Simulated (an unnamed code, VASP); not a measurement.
## H23C21 (amorphous polystyrene at 500 K) in two plane-wave programs

Aim: how closely do two programs agree when they are given the same cell, functional and k mesh? The cell is taken from a series of runs on this material, whose earlier steps may have relaxed, scaled, displaced or heated it; both programs get it as it stands.

Program: the unnamed code. Level of theory: plane waves, with VASP 6.6.1 beside it; RPBE with D3(BJ). Results are calculated unless marked as measured.

### Step 1. Starting point

The cell holds 176 atoms: 84 C and 92 H. Cell: a = 12.719 Å, b = 12.719 Å, c = 12.719 Å, α = 90.0°, β = 90.0°, γ = 90.0°. As first built, before any earlier steps moved the atoms or strained the cell (in the runner's words): 2 polystyrene chains of 5 units placed at random, at 0.889 g/cm^3; overlaps pushed apart, then 20 ps at 800 K with MMFF94 bonds, angles, torsions, charges and radii (Halgren, J. Comput. Chem. 17, 490 (1996)) in harmonic and 12-6 forms; charges of ions scaled by 0.8. Snapshot after 30 ps at 500 K and fixed volume.

### Step 2. VASP: single point, RPBE with D3(BJ)

A single point takes one fixed geometry, so differences don't come from the geometry; what else differs is listed under the comparison.

Lines of VASP's logs that name or quote its potential files are left out.

File INCAR:

```
SYSTEM = H23C21
PREC = Accurate
ENCUT = 600
EDIFF = 1E-06
NELM = 120
ISMEAR = 0
SIGMA = 0.01
LREAL = Auto
ALGO = Normal
GGA = RP
IVDW = 12
NBANDS = 337
LORBIT = 11
LWAVE = .FALSE.
LCHARG = .FALSE.
ISIF = 2
LASPH = .TRUE.
GGA_COMPAT = .FALSE.
EFERMI = MIDGAP
```

File POSCAR:

```
H23C21
1.0
   12.7193500000      0.0000000000      0.0000000000
    0.0000000000     12.7193500000      0.0000000000
    0.0000000000      0.0000000000     12.7193500000
C H
84 92
Direct
    0.3640000000      0.9761300000      0.8015600000
    0.3157700000      0.8862200000      0.8650900000
    0.3320000000      0.8987400000      0.9843400000
    0.2807300000      0.9980500000      0.0255800000
    0.3415100000      0.0779800000      0.0707200000
    0.2951100000      0.1698600000      0.1101300000
    0.1858800000      0.1825500000      0.1043200000
    0.1240900000      0.1034400000      0.0594900000
    0.1711000000      0.0118800000      0.0204400000
    0.2922000000      0.8021300000      0.0459300000
    0.3582800000      0.7022400000      0.0316100000
    0.4728500000      0.7149500000      0.0623000000
    0.5487500000      0.6517200000      0.0123800000
    0.6544200000      0.6558400000      0.0419000000
    0.6870700000      0.7237900000      0.1219600000
    0.6124800000      0.7878100000      0.1717100000
    0.5066000000      0.7832500000      0.1419400000
    0.3107600000      0.6063800000      0.0905200000
    0.2977400000      0.6234600000      0.2106900000
    0.3349600000      0.5278200000      0.2715600000
    0.2734300000      0.4366800000      0.2811600000
    0.3112000000      0.3483200000      0.3359200000
    0.4108000000      0.3507900000      0.3822900000
    0.4730800000      0.4409800000      0.3730900000
    0.4353300000      0.5285200000      0.3171600000
    0.1849800000      0.6591600000      0.2375700000
    0.1762500000      0.7297100000      0.3357800000
    0.0672700000      0.7774300000      0.3411200000
    0.0506600000      0.8809600000      0.3073200000
    0.9502700000      0.9258200000      0.3082200000
[... 140 atom lines left out ...]
    0.7691300000      0.1950600000      0.8416100000
    0.9426600000      0.2673500000      0.9027500000
    0.9615400000      0.3334400000      0.0849600000
    0.6708000000      0.4373300000      0.2435000000
    0.7810500000      0.5052000000      0.1921200000
    0.7704100000      0.4842400000      0.3295200000
```

File KPOINTS:

```
Automatic mesh
0
Gamma
1 1 1
0 0 0
```

Potentials, in the order of the species: C and H (PBE family, release 64).

Run with:

```bash
> export OMP_NUM_THREADS=3
> mpirun -np 1 vasp_gam
```

Numbers of over 12 decimals in the logs are rounded to 6 here.

Output:

```text
[banner, memory and clock lines left out]
running    1 mpi-ranks, on    1 nodes
[...]
Offloading initialized ...    1 GPUs detected
[...]
|                                                                             |
|               ----> ADVICE to this user running VASP <----                  |
|                                                                             |
|     You enforced a specific xc type in the INCAR file but a different       |
|     [... a line on the potential file left out ...]
|     I HOPE YOU KNOW WHAT YOU ARE DOING!                                     |
|                                                                             |

 LDA part: xc-table for (Slater+PW92), standard interpolation
 POSCAR, INCAR and KPOINTS ok, starting setup
[...]
entering main loop
       N       E                     dE             d eps       ncg     rms          rms(c)
DAV:   1     0.316341187709E+04    0.31634E+04   -0.22601E+05   682   0.128E+03
DAV:   2    -0.748824525125E+03   -0.39122E+04   -0.37017E+04   867   0.278E+02
DAV:   3    -0.115655422537E+04   -0.40773E+03   -0.40384E+03   852   0.906E+01
DAV:   4    -0.116855692793E+04   -0.12003E+02   -0.11965E+02   884   0.178E+01
[...]
DAV:  18    -0.107071215828E+04    0.19359E-05   -0.27944E-06   676   0.444E-03    0.159E-03
DAV:  19    -0.107071215722E+04    0.10613E-05   -0.11282E-06   564   0.281E-03    0.798E-04
DAV:  20    -0.107071215708E+04    0.13846E-06   -0.36492E-07   548   0.175E-03
   1 F= -.11024950E+04 E0= -.11024950E+04  d E =0.000000E+00
```

Hardware: 1 × NVIDIA H100 80GB HBM3 (shared with other runs) with 1 MPI rank × 3 threads of AMD EPYC 7R13 (Zen 3), shared host.

From OUTCAR (step 2):

```text
  FREE ENERGIE OF THE ION-ELECTRON SYSTEM (eV)
  ---------------------------------------------------
  free  energy   TOTEN  =     -1102.4950019668 eV

  energy  without entropy=    -1102.4950019668  energy(sigma->0) =    -1102.49500197
```

The run ends at a pressure of -0.52 GPa, with forces up to 0.41 eV/Å.

### Step 3. The unnamed code: single point, RPBE with D3(BJ)

The unnamed code runs on its default PAW (the set named soft_2) files.

The same cell, functional and mesh now go to the unnamed code, which takes its cutoff from its data sets.

File input.yaml:

```yaml
crystal:
  lattice:
    - [12.71935, 0.0, 0.0]
    - [0.0, 12.71935, 0.0]
    - [0.0, 0.0, 12.71935]
  atoms:
    - { symbol: C, position: [0.364, 0.97613, 0.80156] }
    - { symbol: C, position: [0.31577, 0.88622, 0.86509] }
    - { symbol: C, position: [0.332, 0.89874, 0.98434] }
    - { symbol: C, position: [0.28073, 0.99805, 0.02558] }
    - { symbol: C, position: [0.34151, 0.07798, 0.07072] }
    - { symbol: C, position: [0.29511, 0.16986, 0.11013] }
    - { symbol: C, position: [0.18588, 0.18255, 0.10432] }
    - { symbol: C, position: [0.12409, 0.10344, 0.05949] }
    - { symbol: C, position: [0.1711, 0.01188, 0.02044] }
    - { symbol: C, position: [0.2922, 0.80213, 0.04593] }
    - { symbol: C, position: [0.35828, 0.70224, 0.03161] }
    - { symbol: C, position: [0.47285, 0.71495, 0.0623] }
    - { symbol: C, position: [0.54875, 0.65172, 0.01238] }
    - { symbol: C, position: [0.65442, 0.65584, 0.0419] }
    - { symbol: C, position: [0.68707, 0.72379, 0.12196] }
    - { symbol: C, position: [0.61248, 0.78781, 0.17171] }
    - { symbol: C, position: [0.5066, 0.78325, 0.14194] }
    - { symbol: C, position: [0.31076, 0.60638, 0.09052] }
    - { symbol: C, position: [0.29774, 0.62346, 0.21069] }
    - { symbol: C, position: [0.33496, 0.52782, 0.27156] }
    - { symbol: C, position: [0.27343, 0.43668, 0.28116] }
    - { symbol: C, position: [0.3112, 0.34832, 0.33592] }
    - { symbol: C, position: [0.4108, 0.35079, 0.38229] }
    - { symbol: C, position: [0.47308, 0.44098, 0.37309] }
    - { symbol: C, position: [0.43533, 0.52852, 0.31716] }
    - { symbol: C, position: [0.18498, 0.65916, 0.23757] }
    - { symbol: C, position: [0.17625, 0.72971, 0.33578] }
    - { symbol: C, position: [0.06727, 0.77743, 0.34112] }
    - { symbol: C, position: [0.05066, 0.88096, 0.30732] }
    - { symbol: C, position: [0.95027, 0.92582, 0.30822] }
[... 140 atom lines left out ...]
    - { symbol: H, position: [0.76913, 0.19506, 0.84161] }
    - { symbol: H, position: [0.94266, 0.26735, 0.90275] }
    - { symbol: H, position: [0.96154, 0.33344, 0.08496] }
    - { symbol: H, position: [0.6708, 0.43733, 0.2435] }
    - { symbol: H, position: [0.78105, 0.5052, 0.19212] }
    - { symbol: H, position: [0.77041, 0.48424, 0.32952] }
kpoints:
  mp_grid: { grid: [1, 1, 1] }
hamiltonian:
  xc: rpbe
  dispersion: d3bj
scf:
  occupations: { method: fixed }
output:
  forces: true
  stress: true
  populations: true
  dos:
    method: { smearing: { sigma: 0.15 } }
    de: 0.1
    projected: { site_lists: { C: [C], H: [H] } }
  eigenvalues: true
```

Run with:

```bash
> dft run input.yaml --threads 4 --pin off --max-ram 8192MiB --backend cpu --events-out ev --progress --plain --runs-dir out
```

Output:

```text
Engine: dft, aarch64-unknown-linux-gnu
Pseudopotentials: kind: paw
Pseudopotential: C, paw, valence charge 4, recommended cutoff 420 eV (normal), C.paw
Pseudopotential: H, paw, valence charge 1, recommended cutoff 420 eV (normal), H.paw
Functional definition: RPBE
  parameter kappa = 0.804
  parameter beta = 0.066725
  exchange = rpbe_x(kappa = kappa, mu = beta*pi^2/3)
  correlation = pbe_c(beta = beta)
Crystal: 176 atoms, lattice volume = 2057.760 Å³
Basis set: ecut = 420 eV, 40243 PW (Γ), exchange–correlation on 180×180×180 points (8 copies of the dense FFT grid, shifted against one another)
Bands: 390, of which v1, the nominal top of the filled ones, is band 214 counted from 1 (213 counted from 0)
Symmetry: 1 space group operations
Space group: P1 (ITA 1), of the structure as read, at distance tolerance 1.3e-4 Å
k-points: 1
Non-local potential: C, projectors of the file, l = 0: 2, l = 1: 2, l = 2: 1
Non-local potential: H, projectors of the file, l = 0: 2, l = 1: 1
PAW form: soft (Blöchl's): semilocal exchange-correlation on the pseudo side does not see the compensation charge
PAW frozen core: C, regenerated for the run's functional, and the local potential with it (the file was generated under x = pbe(κ = 0.804, μ = 0.219515), c = pbe(β = 0.066725))
PAW one-centre angular grid: C, 110 points (default); XC on 64 Gauss nodes
PAW one-centre angular grid: H, 110 points (default); XC on 64 Gauss nodes
Initial density: superposition of atomic densities (neutral atoms: chi_scale 0, normalization atom), corrected by the library's trained network
Initial wavefunctions: pseudopotential atomic-orbital guess
Functional: x = rpbe, c = pbe(β = 0.066725)
SCF iter   1: F=—  HF=-22704.556549 eV  |F-HF|=—  |Δ(HF+E_count)|=         —  Δρ=4.78e-3  dr2=4.16e-1  ethr=1.77e-3  ⟨swp⟩=5.0  Hψ=1367  notcnv=0  defer=174
preconditioner: auto → Resta (q_TF=auto, 2.100 Å⁻¹)  ε∞=2.3  [insulator: Δε(μ)=4.319 eV  Ē_g=15.014 eV  n_scr=340 (ndim 8)  ℏωp=16.9 eV  f_vac=0.292  ε∞_Penn≈2.3]
SCF iter   2: F=—  HF=-22704.542062 eV  |F-HF|=—  |Δ(HF+E_count)|=   1.45e-2  Δρ=2.33e-3  dr2=9.97e-2  ethr=9.72e-5  ⟨swp⟩=3.0  Hψ=665  notcnv=0  defer=174
SCF iter   3: F=—  HF=-22704.545500 eV  |F-HF|=—  |Δ(HF+E_count)|=   3.44e-3  Δρ=7.59e-4  dr2=1.62e-2  ethr=2.33e-5  ⟨swp⟩=3.0  Hψ=370  notcnv=0  defer=174
SCF iter   4: F=—  HF=-22704.537894 eV  |F-HF|=—  |Δ(HF+E_count)|=   7.61e-3  Δρ=2.29e-4  dr2=1.46e-3  ethr=3.79e-6  ⟨swp⟩=3.0  Hψ=423  notcnv=0  defer=174
SCF iter   5: F=—  HF=-22704.536030 eV  |F-HF|=—  |Δ(HF+E_count)|=   1.86e-3  Δρ=8.68e-5  dr2=2.04e-4  ethr=3.40e-7  ⟨swp⟩=2.0  Hψ=424  notcnv=0  defer=174
SCF iter   6: F=—  HF=-22704.535549 eV  |F-HF|=—  |Δ(HF+E_count)|=   4.81e-4  Δρ=2.11e-5  dr2=1.67e-5  ethr=4.76e-8  ⟨swp⟩=2.0  Hψ=397  notcnv=0  defer=174
SCF iter   7: F=—  HF=-22704.535593 eV  |F-HF|=—  |Δ(HF+E_count)|=   4.36e-5  Δρ=1.07e-5  dr2=4.04e-6  ethr=3.91e-9  ⟨swp⟩=2.0  Hψ=604  notcnv=0  defer=174
SCF iter   8: F=—  HF=-22704.535591 eV  |F-HF|=—  |Δ(HF+E_count)|=   1.85e-6  Δρ=3.12e-6  dr2=3.27e-7  ethr=9.44e-10  ⟨swp⟩=2.0  Hψ=418  notcnv=0  defer=174
SCF iter   9: F=-22704.535590 eV  HF=-22704.535591 eV  |F-HF|=7.98e-8  |Δ(HF+E_count)|=   1.58e-7  Δρ=1.35e-6  dr2=6.04e-8  ethr=2.34e-11  ⟨swp⟩=21.0  Hψ=2998  notcnv=0
SCF 1 converged in 9 iterations: F = -22704.535590 eV  dr2 = 6.04e-8
  greatest PAW one-centre occupation: 0.681 electrons in one spin orbital (limit 2), on the C atom at site 100 (counted from 0), in its partial waves of l = 0
SCF converged after 9 iterations
Free energy (F): -22704.535590 eV
Harris-Foulkes:  -22704.535591 eV  (|F-HF|=7.98e-8)
Internal energy: -22704.535590 eV  (E = F + TS)
E sigma→0 (E₀):  -22704.535590 eV
Fermi energy:    -1.120917 eV
--- Per-component energies (eV) ---
  E_band       = -3143.292318
  E_kinetic    = 8897.136965
  E_local      = -32478.045418  (includes V_loc(G=0)·N_el)
  E_nonlocal   = 2395.365518
  E_hartree    = 12356.698269
  E_xc         = -4888.252089
  E_vxc        = -6072.607995  (∫ρ·V_xc dr)
  E_paw        = -8490.511269  (= ΣΔE_a)
  E_vpaw       = -598.406189  (= ΣTr[D̂ρ^β])
  E_aug_tail   = -0.128006  (compensation charges beyond the density's cutoff)
  E_ewald      = -463.771087
  E_disp       = -31.784062  (pairwise vdW)
  E_core_change = -1.244411  (= ΣΔE_core)
  E_smearing   = -0.000000  (= −TS)
  E_closure    = 0.000000  (closes the sum)
  Σ components = -22704.535590   (vs F -22704.535590, Δ=0.00e0)
--- Forces (eV/Å), atoms counted from 1 ---
  atom   1  C      0.00770204     0.00188395     0.00553644
  atom   2  C     -0.00103510     0.00593793    -0.00761990
  atom   3  C      0.01439177    -0.02973164    -0.01042972
  atom   4  C     -0.14885274    -0.04290678    -0.03292376
  atom   5  C     -0.00535883     0.14244141     0.06932821
  atom   6  C     -0.08777663    -0.11257835    -0.06638824
[...]
atom 164  H     -0.00292793    -0.00860891     0.01002895
  atom 165  H      0.00337313    -0.00549918    -0.00408669
  atom 166  H      0.00050469    -0.00347309     0.00658431
  atom 167  H     -0.01467482    -0.00510204    -0.00134061
  atom 168  H     -0.00635082     0.00092662    -0.00482077
  atom 169  H      0.00143392     0.00302316    -0.00276828
  atom 170  H     -0.00187122     0.00024784     0.01056564
  atom 171  H      0.01297748    -0.00255485    -0.00069527
  atom 172  H      0.00389910     0.00156458     0.00415085
  atom 173  H     -0.00854626    -0.00329396    -0.01667147
  atom 174  H     -0.00735541    -0.00339254    -0.00364182
  atom 175  H     -0.00168823     0.00671603     0.00115024
  atom 176  H      0.01024523    -0.00563983    -0.00379435
  max |Σ_I F_I| component: 6.82e-5 eV/Å
--- Stress (GPa, compression-positive) ---
       -0.581643       0.024008      -0.053282
        0.024008      -0.447230       0.065839
       -0.053283       0.065839      -0.349794
  P = ⅓ Tr σ = -0.4596 GPa (-4.596 kbar)
--- Band table (eV) ---
  k-point 0: bands = [... 210 lower, -1.2569, -1.2414, -1.1306, -1.1209, 3.1517, 3.2141, 3.2816, 3.3126, ... 172 higher]
--- Löwdin populations: 176 sites ---
  site symbol       q [e]
     0      C      4.4375
     1      C      4.2487
     2      C      4.0957
     3      C      3.9512
     4      C      4.1408
     5      C      4.1231
     6      C      4.1345
     7      C      4.1239
     8      C      4.1388
     9      C      4.2630
    10      C      4.0973
    11      C      3.9582
    12      C      4.1306
    13      C      4.1203
    14      C      4.1312
    15      C      4.1238
    16      C      4.1482
    17      C      4.2589
    18      C      4.1024
    19      C      3.9478
    20      C      4.1468
    21      C      4.1227
    22      C      4.1344
    23      C      4.1220
[...]
168      H      0.8099
   169      H      0.8040
   170      H      0.7993
   171      H      0.8129
   172      H      0.8186
   173      H      0.8148
   174      H      0.8093
   175      H      0.8301
  spilling = 0.012479 (of n_electrons = 428.000000)
```

The job ended after 28 s (4 threads of Arm Neoverse V2, shared host; peak memory 2.4 GiB).

### Step 4. Comparison

Known differences besides the potentials themselves: fixed occupations in the unnamed code, narrow Gaussian smearing in VASP; the cutoff is 420 eV in the unnamed code and 600 eV in VASP (PREC = Accurate, projectors in real space); the unnamed code makes its cores anew for this functional, VASP keeps those of its PBE data sets. Total energies have different zeros and are not compared.

The two programs side by side:

| quantity | unnamed code | VASP | difference |
| --- | --- | --- | --- |
| pressure (GPa) | -0.46 | -0.52 | +0.06 |
| gap on the k mesh (eV) | 4.273 | 4.270 | +0.003 |

Forces on 10 of the 176 atoms, those with the largest forces and the largest differences (eV/Å; atoms numbered as in POSCAR):

| atom | unnamed code x, y, z | VASP x, y, z |
| --- | --- | --- |
| C21 | 0.202, -0.237, 0.153 | 0.172, -0.238, 0.139 |
| C22 | -0.121, 0.312, -0.155 | -0.141, 0.285, -0.154 |
| C25 | 0.128, -0.296, 0.198 | 0.149, -0.271, 0.193 |
| C31 | 0.180, 0.124, -0.059 | 0.147, 0.140, -0.058 |
| C40 | 0.074, -0.139, -0.021 | 0.055, -0.109, -0.017 |
| C54 | -0.163, 0.216, -0.315 | -0.135, 0.220, -0.321 |
| C56 | -0.040, 0.226, -0.301 | -0.052, 0.209, -0.274 |
| C57 | 0.202, -0.194, 0.276 | 0.168, -0.197, 0.282 |
| C59 | 0.018, -0.191, 0.313 | 0.033, -0.173, 0.288 |
| C65 | -0.034, 0.067, -0.091 | -0.003, 0.058, -0.076 |

The forces differ by 13 meV/Å r.m.s., which is 19.5 % of the r.m.s. force of 0.068 eV/Å (both taken over all components). A gap on the mesh is an upper bound, since the band edges may lie between its points.

### Step 5. What came out

```
r.m.s. force difference (single point, RPBE with D3(BJ)) : 13 meV/Å
```

**Reading.** The r.m.s. force difference is 13 meV/Å (single point, RPBE with D3(BJ)), beyond the 12 meV/Å picked in this series as the mark of a large difference. What causes the difference of the single point, RPBE with D3(BJ) pair stays open here. Such differences can come from data sets, numerical settings and the points named under the comparisons, not from the functional's error against experiment.

[Lines on the potential files, build, host, timing and source positions are cut from VASP's logs without a mark.]

[Logs are printed without paths, hosts, clocks, repeated set-up lines and the standing remarks that a program may print on its own settings, such as how far it seeks lower states.]

[Hosts, paths, dates, database ids (printed as entryN), source tags and the programs' standing remarks are cut or masked in the printed files.]

[VASP runs that did not converge can be left out without a line of their own.]

[The MMFF94 radii named for the starting cell were scaled by 0.96; in molecules described by MMFF94, hydrogen bound to N, O or S took a small fixed 12-6 site in their place.]
